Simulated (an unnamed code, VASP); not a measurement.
## TaC: VASP beside the unnamed code

One calculation is typed for both programs; each brings its own data sets. How far apart do they land? The cell is taken from a series of runs on this material, whose earlier steps may have relaxed, scaled, displaced or heated it; both programs get it as it stands.

Program: the unnamed code. Level of theory: plane waves, with VASP 6.6.1 beside it; PBEsol. Results are calculated unless marked as measured.

### 1. The structure

It takes space group Fm-3m (No. 225, cubic). The conventional cell has a = 4.440 Å, b = 4.440 Å, c = 4.440 Å, α = 90.00°, β = 90.00°, γ = 90.00°. Nearest to C lie 6 Ta at 2.22 Å. Nearest to Ta lie 6 C at 2.22 Å. Farther neighbours are not listed.

### 2. VASP: zone-centre phonons, PBEsol

Second derivatives magnify differences that forces hide, and they need a tight electronic threshold.

Lines of VASP's logs that name or quote its potential files are left out.

Input file INCAR:

```
SYSTEM = TaC
PREC = Accurate
ENCUT = 600
EDIFF = 1E-08
NELM = 120
ISMEAR = 1
SIGMA = 0.2
LREAL = .FALSE.
ALGO = Normal
GGA = PS
NBANDS = 13
LASPH = .TRUE.
LORBIT = 11
LWAVE = .FALSE.
LCHARG = .FALSE.
ISIF = 2
IBRION = 8
GGA_COMPAT = .FALSE.
KPAR = 2
```

Input file POSCAR:

```
TaC
1.0
    0.0000000000      2.2197614115      2.2197614115
    2.2197614115      0.0000000000      2.2197614115
    2.2197614115      2.2197614115      0.0000000000
C Ta
1 1
Direct
    0.5000000000      0.5000000000      0.5000000000
    1.0000000000      1.0000000000      1.0000000000
```

Input file KPOINTS:

```
Automatic mesh
0
Gamma
16 16 16
0 0 0
```

Potentials, in the order of the species: C and Ta_pv (PBE family, release 64).

Run with:

```console
> mpirun -np 2 vasp_std
```

Numbers of over 12 decimals in the logs are rounded to 6 here.

What it wrote:

```text
[banner, memory and clock lines left out]
running    2 mpi-ranks, on    1 nodes
 distrk:  each k-point on    1 cores,    2 groups
 distr:  one band on    1 cores,    1 groups

 POSCAR found type information on POSCAR C Ta
 POSCAR found :  2 types and       2 ions
|                                                                             |
|               ----> ADVICE to this user running VASP <----                  |
|                                                                             |
|     You enforced a specific xc type in the INCAR file but a different       |
|     [... a line on the potential file left out ...]
|     I HOPE YOU KNOW WHAT YOU ARE DOING!                                     |
|                                                                             |

 LDA part: xc-table for (Slater+PW92), standard interpolation
 POSCAR, INCAR and KPOINTS ok, starting setup
 FFT: planning ... GRIDC
 FFT: planning ... GRID_SOFT
 FFT: planning ... GRID
 WAVECAR not read
 entering main loop
       N       E                     dE             d eps       ncg     rms          rms(c)
DAV:   1     0.867900653772E+02    0.86790E+02   -0.87248E+03  3770   0.127E+03
DAV:   2    -0.237022641192E+02   -0.11049E+03   -0.10631E+03  4543   0.317E+02
DAV:   3    -0.267522766264E+02   -0.30500E+01   -0.30136E+01  4614   0.470E+01
DAV:   4    -0.267744556389E+02   -0.22179E-01   -0.22162E-01  4165   0.426E+00
DAV:   5    -0.267746007245E+02   -0.14509E-03   -0.14508E-03  4575   0.320E-01    0.252E+01
DAV:   6    -0.236007198847E+02    0.31739E+01   -0.83073E+00  4340   0.260E+01    0.952E+00
DAV:   7    -0.235606432028E+02    0.40077E-01   -0.40044E-01  4395   0.497E+00    0.608E+00
DAV:   8    -0.235319735113E+02    0.28670E-01   -0.10601E-01  4475   0.243E+00    0.110E+00
DAV:   9    -0.235268462864E+02    0.51272E-02   -0.14324E-02  4380   0.759E-01    0.120E-01
DAV:  10    -0.235268038069E+02    0.42480E-04   -0.74688E-04  4686   0.332E-01    0.399E-02
DAV:  11    -0.235267681760E+02    0.35631E-04   -0.63042E-05  4465   0.794E-02    0.943E-03
DAV:  12    -0.235267679444E+02    0.23162E-06   -0.95089E-06  4545   0.265E-02    0.371E-03
DAV:  13    -0.235267675125E+02    0.43190E-06   -0.31908E-07  4567   0.511E-03    0.322E-03
DAV:  14    -0.235267674958E+02    0.16727E-07   -0.84550E-08  4495   0.220E-03    0.330E-04
DAV:  15    -0.235267675011E+02   -0.52989E-08   -0.30341E-09  2040   0.484E-04
   1 F= -.23526768E+02 E0= -.23527734E+02  d E =0.289969E-02
 Linear response reoptimize wavefunctions to high precision
DAV:   1    -0.235267675027E+02   -0.15839E-08   -0.49910E-10  2580   0.196E-04
DAV:   2    -0.235267675027E+02   -0.11369E-11   -0.53424E-11  1925   0.645E-05
 Linear response DOF=           2
 Linear response progress:
  Degree of freedom:   1/  2
       N       E                     dE             d eps       ncg     rms          rms(c)
RMM:   1    -0.124026362614E+00   -0.12403E+00    0.33347E-02 19891   0.213E+00
RMM:   2    -0.119704751873E+00    0.43216E-02   -0.33645E-03 15617   0.401E-01    0.149E-01
RMM:   3    -0.120034112197E+00   -0.32936E-03   -0.81859E-04 13739   0.179E-01    0.703E-02
RMM:   4    -0.120890055996E+00   -0.85594E-03   -0.43686E-04 14540   0.125E-01    0.169E-02
RMM:   5    -0.120924808845E+00   -0.34753E-04   -0.17780E-05 16101   0.327E-02    0.320E-03
RMM:   6    -0.120934686700E+00   -0.98779E-05   -0.13357E-06 16011   0.753E-03    0.123E-03
RMM:   7    -0.120926418593E+00    0.82681E-05   -0.16833E-07 16381   0.237E-03    0.220E-04
RMM:   8    -0.120928638413E+00   -0.22198E-05   -0.28703E-08 16657   0.754E-04    0.117E-04
RMM:   9    -0.120927377344E+00    0.12611E-05   -0.12269E-08 16209   0.292E-04    0.144E-05
RMM:  10    -0.120927346989E+00    0.30355E-07   -0.18456E-08 18397   0.881E-05    0.830E-06
RMM:  11    -0.120927415643E+00   -0.68654E-07   -0.69238E-09 17098   0.273E-05    0.186E-06
RMM:  12    -0.120927433484E+00   -0.17841E-07    0.88234E-10 16899   0.959E-06    0.898E-07
RMM:  13    -0.120927432897E+00    0.58768E-09   -0.13840E-09 11587   0.319E-06    0.553E-07
 first order change of Fermi-energy   0.10599E-03
 force on displaced ion       1 direction 1 : -13.267   0.000   0.000
 Linear response progress:
  Degree of freedom:   2/  2
       N       E                     dE             d eps       ncg     rms          rms(c)
RMM:   1    -0.141617799923E+00   -0.14162E+00    0.10897E+01  9401   0.266E+01
RMM:   2    -0.170594574570E+00   -0.28977E-01   -0.27761E-02 13982   0.161E+00    0.120E-01
RMM:   3    -0.169607893007E+00    0.98668E-03   -0.19145E-03 16594   0.335E-01    0.590E-02
RMM:   4    -0.168826614802E+00    0.78128E-03   -0.25882E-04 17616   0.127E-01    0.205E-02
RMM:   5    -0.168576338519E+00    0.25028E-03   -0.22458E-05 17944   0.287E-02    0.474E-03
RMM:   6    -0.168561552734E+00    0.14786E-04   -0.48297E-06 17151   0.996E-03    0.978E-04
RMM:   7    -0.168557803840E+00    0.37489E-05   -0.15717E-06 18443   0.330E-03    0.356E-04
RMM:   8    -0.168558757823E+00   -0.95398E-06   -0.76102E-07 18037   0.137E-03    0.104E-04
RMM:   9    -0.168559895283E+00   -0.11375E-05   -0.51938E-07 17406   0.647E-04    0.382E-05
RMM:  10    -0.168560286468E+00   -0.39118E-06   -0.32182E-07 17890   0.340E-04    0.151E-05
RMM:  11    -0.168560446718E+00   -0.16025E-06   -0.13530E-07 19315   0.179E-04    0.193E-06
RMM:  12    -0.168560469796E+00   -0.23078E-07   -0.99051E-08 18977   0.983E-05    0.185E-06
RMM:  13    -0.168560428471E+00    0.41326E-07   -0.56604E-08 16614   0.612E-05    0.545E-06
RMM:  14    -0.168560458052E+00   -0.29581E-07   -0.34964E-08 15339   0.383E-05    0.434E-06
RMM:  15    -0.168560506200E+00   -0.48148E-07   -0.20292E-08 16575   0.274E-05    0.184E-06
RMM:  16    -0.168560512827E+00   -0.66276E-08   -0.12803E-08 14308   0.148E-05    0.181E-06
 first order change of Fermi-energy   0.29397E-03
 force on displaced ion       2 direction 1 : -13.264   0.000   0.000
 Linear response finished
```

Parts of OUTCAR (step 2):

```text
ion  position               nearest neighbor table
   1  0.500  0.500  0.500-   2 2.22   2 2.22   2 2.22   2 2.22   2 2.22   2 2.22
   2  0.000  0.000  0.000-   1 2.22   1 2.22   1 2.22   1 2.22   1 2.22   1 2.22

  LATTYP: Found a face centered cubic cell.
 ALAT       =     4.4395228230

 Subroutine GETGRP returns: Found 48 space group operations
 (whereof 48 operations were pure point group operations)

The static configuration has the point symmetry O_h .

 Found    145 irreducible k-points:

   k-points           NKPTS =    145   k-points in BZ     NKDIM =    145   number of bands    NBANDS=     13

   dimension x,y,z NGX =    28 NGY =   28 NGZ =   28
   dimension x,y,z NGXF=    56 NGYF=   56 NGZF=   56

   ENCUT  =  600.0 eV  44.10 Ry    6.64 a.u.   6.27  6.27  6.27*2*pi/ulx,y,z

   NELECT =      15.0000    total number of electrons

 k-points in reciprocal lattice and weights: Automatic mesh
   0.00000000  0.00000000  0.00000000       0.000
   0.06250000  0.00000000  0.00000000       0.002
   0.12500000  0.00000000  0.00000000       0.002
   0.18750000  0.00000000  0.00000000       0.002
   0.25000000  0.00000000  0.00000000       0.002
   0.31250000  0.00000000  0.00000000       0.002
   0.37500000  0.00000000  0.00000000       0.002
   0.43750000  0.00000000  0.00000000       0.002
   0.50000000  0.00000000  0.00000000       0.001
[...]
-0.31250000  0.50000000  0.18750000       0.003
  -0.25000000  0.50000000  0.25000000       0.001

 average (electrostatic) potential at core
       1 -46.8100       2 -34.8740

  Total        0.1064170      0.1064170      0.1064170     -0.0000000      0.0000000      0.0000000
  in kB        7.7942201      7.7942201      7.7942201     -0.0000000      0.0000000      0.0000000
  external PRESSURE =       7.7942201 kB  Pullay stress =       0.0000000 kB

  energy-cutoff  :      600.00
  volume of cell :       21.88
      direct lattice vectors                 reciprocal lattice vectors
     0.000000000  2.219761411  2.219761411    -0.225249433  0.225249433  0.225249433
     2.219761411  0.000000000  2.219761411     0.225249433 -0.225249433  0.225249433
     2.219761411  2.219761411  0.000000000     0.225249433  0.225249433 -0.225249433

 POSITION                                       TOTAL-FORCE (eV/Angst)
 -----------------------------------------------------------------------------------
      2.21976      2.21976      2.21976        -0.000000      0.000000     -0.000000
      0.00000      0.00000      0.00000         0.000000     -0.000000      0.000000
 -----------------------------------------------------------------------------------
    total drift:                                0.000000      0.000000      0.000000

 Eigenvectors and eigenvalues of the dynamical matrix
 ----------------------------------------------------

   1 f  =   16.966642 THz   106.604553 2PiTHz  565.946245 cm-1    70.168360 meV
             X         Y         Z           dx          dy          dz
      2.219761  2.219761  2.219761     0.000000    0.968383    0.000000
      0.000000  0.000000  0.000000     0.000000   -0.249466    0.000000

   2 f  =   16.966642 THz   106.604553 2PiTHz  565.946245 cm-1    70.168360 meV
             X         Y         Z           dx          dy          dz
      2.219761  2.219761  2.219761     0.968383    0.000000    0.000000
      0.000000  0.000000  0.000000    -0.249466    0.000000    0.000000

   3 f  =   16.966642 THz   106.604553 2PiTHz  565.946245 cm-1    70.168360 meV
             X         Y         Z           dx          dy          dz
      2.219761  2.219761  2.219761     0.000000    0.000000    0.968383
      0.000000  0.000000  0.000000     0.000000    0.000000   -0.249466

   4 f/i=    0.000453 THz     0.002849 2PiTHz    0.015127 cm-1     0.001875 meV
             X         Y         Z           dx          dy          dz
      2.219761  2.219761  2.219761    -0.249466    0.000000    0.000000
      0.000000  0.000000  0.000000    -0.968383    0.000000    0.000000

   5 f/i=    0.000453 THz     0.002849 2PiTHz    0.015127 cm-1     0.001875 meV
             X         Y         Z           dx          dy          dz
      2.219761  2.219761  2.219761     0.000000    0.000000   -0.249466
      0.000000  0.000000  0.000000     0.000000    0.000000   -0.968383

   6 f/i=    0.000453 THz     0.002849 2PiTHz    0.015127 cm-1     0.001875 meV
             X         Y         Z           dx          dy          dz
      2.219761  2.219761  2.219761     0.000000   -0.249466    0.000000
      0.000000  0.000000  0.000000     0.000000   -0.968383    0.000000

 ELASTIC MODULI CONTR FROM IONIC RELAXATION (kBar)
 Direction    XX          YY          ZZ          XY          YZ          ZX
 --------------------------------------------------------------------------------
 XX           0.0000      0.0000      0.0000      0.0000      0.0000      0.0000
 YY           0.0000      0.0000      0.0000      0.0000      0.0000      0.0000
 ZZ           0.0000      0.0000      0.0000      0.0000      0.0000      0.0000
 XY           0.0000      0.0000      0.0000      0.0000      0.0000      0.0000
 YZ           0.0000      0.0000      0.0000      0.0000      0.0000      0.0000
 ZX           0.0000      0.0000      0.0000      0.0000      0.0000      0.0000
 --------------------------------------------------------------------------------
```

This run has no spin polarisation. Its electron count is odd, so without a moment it is a metal by construction.

### 3. The unnamed code: zone-centre phonons, PBEsol

The unnamed code runs on its PAW soft_1 files.

The same cell, functional, mesh and smearing now go to the unnamed code, which takes its cutoff from its data sets.

Input file input.yaml:

```yaml
crystal:
  lattice:
    - [0.0, 2.2197614115, 2.2197614115]
    - [2.2197614115, 0.0, 2.2197614115]
    - [2.2197614115, 2.2197614115, 0.0]
  atoms:
    - { symbol: C, position: [0.5, 0.5, 0.5] }
    - { symbol: Ta, position: [0.0, 0.0, 0.0] }
kpoints:
  mp_grid: { grid: [16, 16, 16] }
hamiltonian:
  xc: pbesol
  pseudopotentials: { kind: paw, paw: { folder: soft_1 }, xc_functional: pbe }
scf:
  occupations: { method: methfessel_paxton, width: 0.2 }
output:
  eigenvalues: true
phonons:
  method: dfpt
```

Run with:

```console
> dft run input.yaml --threads 4 --pin off --max-ram 10240MiB --backend cpu --events-out ev --progress --plain --runs-dir out
```

What it wrote:

```text
Engine: dft, aarch64-unknown-linux-gnu
Pseudopotentials: kind: paw
Pseudopotential: C, paw, valence charge 4, recommended cutoff 420 eV (normal), soft_1/C.paw
Pseudopotential: Ta, paw, valence charge 13, recommended cutoff 420 eV (normal), soft_1/Ta.paw
Functional definition: PBEsol
  exchange = pbesol_x
  correlation = pbesol_c
Crystal: 2 atoms, lattice volume = 21.875 Å³
Basis set: ecut = 420 eV, 411 PW (Γ), exchange–correlation on 48×48×48 points (8 copies of the dense FFT grid, shifted against one another)
Bands: 13, of which v1, the nominal top of the filled ones, is band 9 counted from 1 (8 counted from 0)
Symmetry: 48 space group operations
k-points: 349 of 4096 (irreducible under 8 space group operations, time reversal used)
Non-local potential: C, projectors of the file, l = 0: 2, l = 1: 2, l = 2: 1
Non-local potential: Ta, projectors of the file, l = 0: 3, l = 1: 2, l = 2: 2, l = 3: 1
PAW form: soft (Blöchl's): semilocal exchange-correlation on the pseudo side does not see the compensation charge
PAW frozen core: C, regenerated for the run's functional, and the local potential with it (the file was generated under x = pbe(κ = 0.804, μ = 0.219515), c = pbe(β = 0.066725))
PAW frozen core: Ta, regenerated for the run's functional, and the local potential with it (the file was generated under x = pbe(κ = 0.804, μ = 0.219515), c = pbe(β = 0.066725))
PAW one-centre angular grid: C, 110 points (default); XC on 64 Gauss nodes
PAW one-centre angular grid: Ta, 590 points (default); XC on 64 Gauss nodes
Initial density: superposition of atomic densities (chi_scale 0.1, normalization cell, long waves kept (reshape's long-wave potential 0.00 eV rms))
Initial wavefunctions: pseudopotential atomic-orbital guess
Functional: x = pbesol(κ = 0.804, μ = 0.123457), c = pbesol(β = 0.046)
SCF iter   1: F=—  HF=-10056.306548 eV  |F-HF|=—  |Δ(HF+E_count)|=         —  Δρ=1.03e-1  dr2=3.29e0  ethr=3.10e-3  ⟨swp⟩=5.0  Hψ=49128  notcnv=0
automatic band count: the SCF goes on with 17 bands, as 13 were too few: they end inside the smearing window of the response
preconditioner: auto → none  [metal: Δε(μ)=0.030 eV  Ē_g=15.331 eV  σ=0.200 eV  W_gap=0.13  n_scr=8 (ndim 8)  ℏωp=23.8 eV  f_vac=0.000  D(μ)=0.67/eV (n_scr^D=0)  sad-step TF]
SCF iter   2: F=—  HF=-10055.952473 eV  |F-HF|=—  |Δ(HF+E_count)|=   3.54e-1  S|Δr|=    0.00e0  Δρ=7.78e-2  dr2=1.88e0  ethr=3.10e-3  ⟨swp⟩=1.3  Hψ=8827  notcnv=0  defer=123
SCF iter   3: F=—  HF=-10055.494513 eV  |F-HF|=—  |Δ(HF+E_count)|=   4.58e-1  S|Δr|=    0.00e0  Δρ=2.02e-2  dr2=1.23e-1  ethr=3.10e-3  ⟨swp⟩=2.0  Hψ=8220  notcnv=0  defer=123
SCF iter   4: F=—  HF=-10055.462610 eV  |F-HF|=—  |Δ(HF+E_count)|=   3.19e-2  S|Δr|=    0.00e0  Δρ=7.72e-4  dr2=8.72e-5  ethr=7.22e-4  ⟨swp⟩=1.1  Hψ=8591  notcnv=0  defer=896
SCF iter   5: F=—  HF=-10055.462640 eV  |F-HF|=—  |Δ(HF+E_count)|=   3.00e-5  S|Δr|=    0.00e0  Δρ=9.62e-5  dr2=7.34e-7  ethr=5.13e-7  ⟨swp⟩=2.1  Hψ=6987  notcnv=0  defer=904
SCF iter   6: F=—  HF=-10055.462641 eV  |F-HF|=—  |Δ(HF+E_count)|=   1.11e-6  S|Δr|=    0.00e0  Δρ=1.38e-5  dr2=2.34e-8  ethr=4.32e-9  ⟨swp⟩=2.3  Hψ=7522  notcnv=0  defer=947
SCF iter   7: F=—  HF=-10055.462641 eV  |F-HF|=—  |Δ(HF+E_count)|=   1.46e-9  S|Δr|=    0.00e0  Δρ=2.54e-6  dr2=1.10e-9  ethr=1.38e-10  ⟨swp⟩=2.5  Hψ=7594  notcnv=0  defer=947
SCF iter   8: F=-10055.462641 eV  HF=-10055.462641 eV  |F-HF|=3.64e-12  |Δ(HF+E_count)|=  1.04e-10  S|Δr|=    0.00e0  Δρ=2.46e-7  dr2=7.80e-12  ethr=1.00e-12  ⟨swp⟩=9.4  Hψ=31460  notcnv=0
SCF 1 converged in 8 iterations: F = -10055.462641 eV  dr2 = 7.80e-12
  greatest PAW one-centre occupation: 0.999 electrons in one spin orbital (limit 2), on the Ta atom at site 1 (counted from 0), in its partial waves of l = 0
DFPT response loops at Γ: preconditioner auto → Kerker (q_TF=auto, 2.616 Å⁻¹) (partly filled bands, converged f_vac=0.000); β = 1.00, the filter's whole step (`scf.mixing.beta` (0.50) is not read by the response loops under this deck's `scf.mixing.preconditioner`; to damp them name `kerker` or `kerker_dos`, under which they read `scf.mixing.beta`, and type it under 1.00, their step now; both keys bind the ground state too); Broyden in place of MSR1
SCF converged after 8 iterations
Stability not checked: this state was not tested for a lower state beside it, because cold or Methfessel-Paxton smearing, or corrected tetrahedra, fill the levels in a way that the test cannot read (fill_not_monotonic; see scf.lower_state_search)
Free energy (F): -10055.462641 eV
Harris-Foulkes:  -10055.462641 eV  (|F-HF|=3.64e-12)
Internal energy: -10055.465644 eV  (E = F + TS)
E sigma→0 (E₀):  -10055.463392 eV
Entropy (-TS):   0.003003 eV (1.502 meV/atom)
Fermi energy:    19.955782 eV
--- Per-component energies (eV) ---
  E_band       = -64.250855
  E_kinetic    = 480.744477
  E_local      = -541.284680  (includes V_loc(G=0)·N_el)
  E_nonlocal   = 15.019073
  E_hartree    = 193.689162
  E_xc         = -367.064323
  E_vxc        = -293.309429  (∫ρ·V_xc dr)
  E_paw        = -8277.434484  (= ΣΔE_a)
  E_vpaw       = -112.798720  (= ΣTr[D̂ρ^β])
  E_aug_tail   = 0.000120  (compensation charges beyond the density's cutoff)
  E_ewald      = -1559.369802
  E_core_change = 0.234813  (= ΣΔE_core)
  E_smearing   = 0.003003  (= −TS)
  E_closure    = 0.000000  (closes the sum)
  Σ components = -10055.462641   (vs F -10055.462641, Δ=0.00e0)
--- Band table (eV; the first three rows and the last of 349) ---
  k-point 0: bands = [... 5 lower, 18.6174, 18.6174, 18.6174, 19.5125, 19.5125, 19.5125, 20.6527, 20.6527, ... 4 higher]
  k-point 1: bands = [... 5 lower, 18.0206, 18.3709, 18.3709, 19.1317, 19.1317, 19.8725, 21.5025, 21.5025, ... 4 higher]
  k-point 2: bands = [... 5 lower, 16.9868, 17.5007, 17.5007, 19.2968, 19.2968, 20.2902, 22.8648, 22.8648, ... 4 higher]
  k-point 348: bands = [... 5 lower, 14.6482, 14.9674, 14.9674, 21.6224, 21.6224, 24.1827, 25.0306, 26.5321, ... 4 higher]
--- Phonons (Γ-DFPT): 2 representative perturbations + reference, on 349 of 4096 k-points (Σ response iterations 6) ---
  k mesh reduced under 8 symmetry operations, with k and −k counted as one. Each operation leaves every solved perturbation unchanged. A smaller set is not used because it would not reduce the number of displacements times k-points to solve
  ASR residual: 1.809e-4 → 0.000e0 eV/Å²; symmetrization residual: 4.166e-7 eV/Å²
  ASR residual per site (eV/Å²): 1.81e-4 5.78e-5
  Γ frequencies (cm⁻¹): 0.00 0.00 0.00 564.92 564.92 564.92
  non-analytic LO–TO correction: not included (Born effective charges unavailable; polar crystals: no LO–TO splitting at Γ)
```

Elapsed: 9.6 s, on 4 threads of Arm Neoverse V1, shared host; peak memory 0.59 GiB.

Reading the cycles: dr2 is the Hartree energy of the density residual (eV), the measure of convergence; HF is the Harris–Foulkes estimate of the energy, which meets the free energy F at convergence.

### 4. Side by side

Known differences besides the potentials themselves: the data sets hold 17 valence electrons in the unnamed code (on its PAW soft_1 files) and 15 in VASP; the cutoff is 420 eV in the unnamed code and 600 eV in VASP; the unnamed code makes its cores anew for this functional, VASP keeps those of its PBE data sets. Total energies have different zeros and are not compared.

Both answers:

```csv
quantity,unnamed code,VASP,difference
optical mode 1 to 3 (cm⁻¹),564.9,565.9,-0.18 %
```

Modes are paired by rising frequency, not by their patterns, so a pair may set unlike modes beside each other; they are those without the splitting of longitudinal modes.

### 5. Outcome

```json
{
 "r.m.s. difference of the optical zone-centre modes, each program's sorted by frequency (zone-centre phonons, PBEsol)": "1.0 cm⁻¹"
}
```

In words: The r.m.s. difference of the optical zone-centre modes, each program's sorted by frequency is 1.0 cm⁻¹ (zone-centre phonons, PBEsol). The data sets hold unlike numbers of valence electrons (17 in the unnamed code and 15 in VASP), so part of the differences may come from the potentials. Such differences can come from data sets, numerical settings and the points named under the comparisons, not from the functional's error against experiment.

[Lines on the potential files, build, host, timing and source positions are cut from VASP's logs without a mark.]

[Logs are printed without paths, hosts, clocks, repeated set-up lines and the standing remarks that a program may print on its own settings, such as how far it seeks lower states.]

[Hosts, paths, dates, database ids (printed as entryN), source tags and the programs' standing remarks are cut or masked in the printed files.]

[VASP runs that did not converge can be left out without a line of their own.]
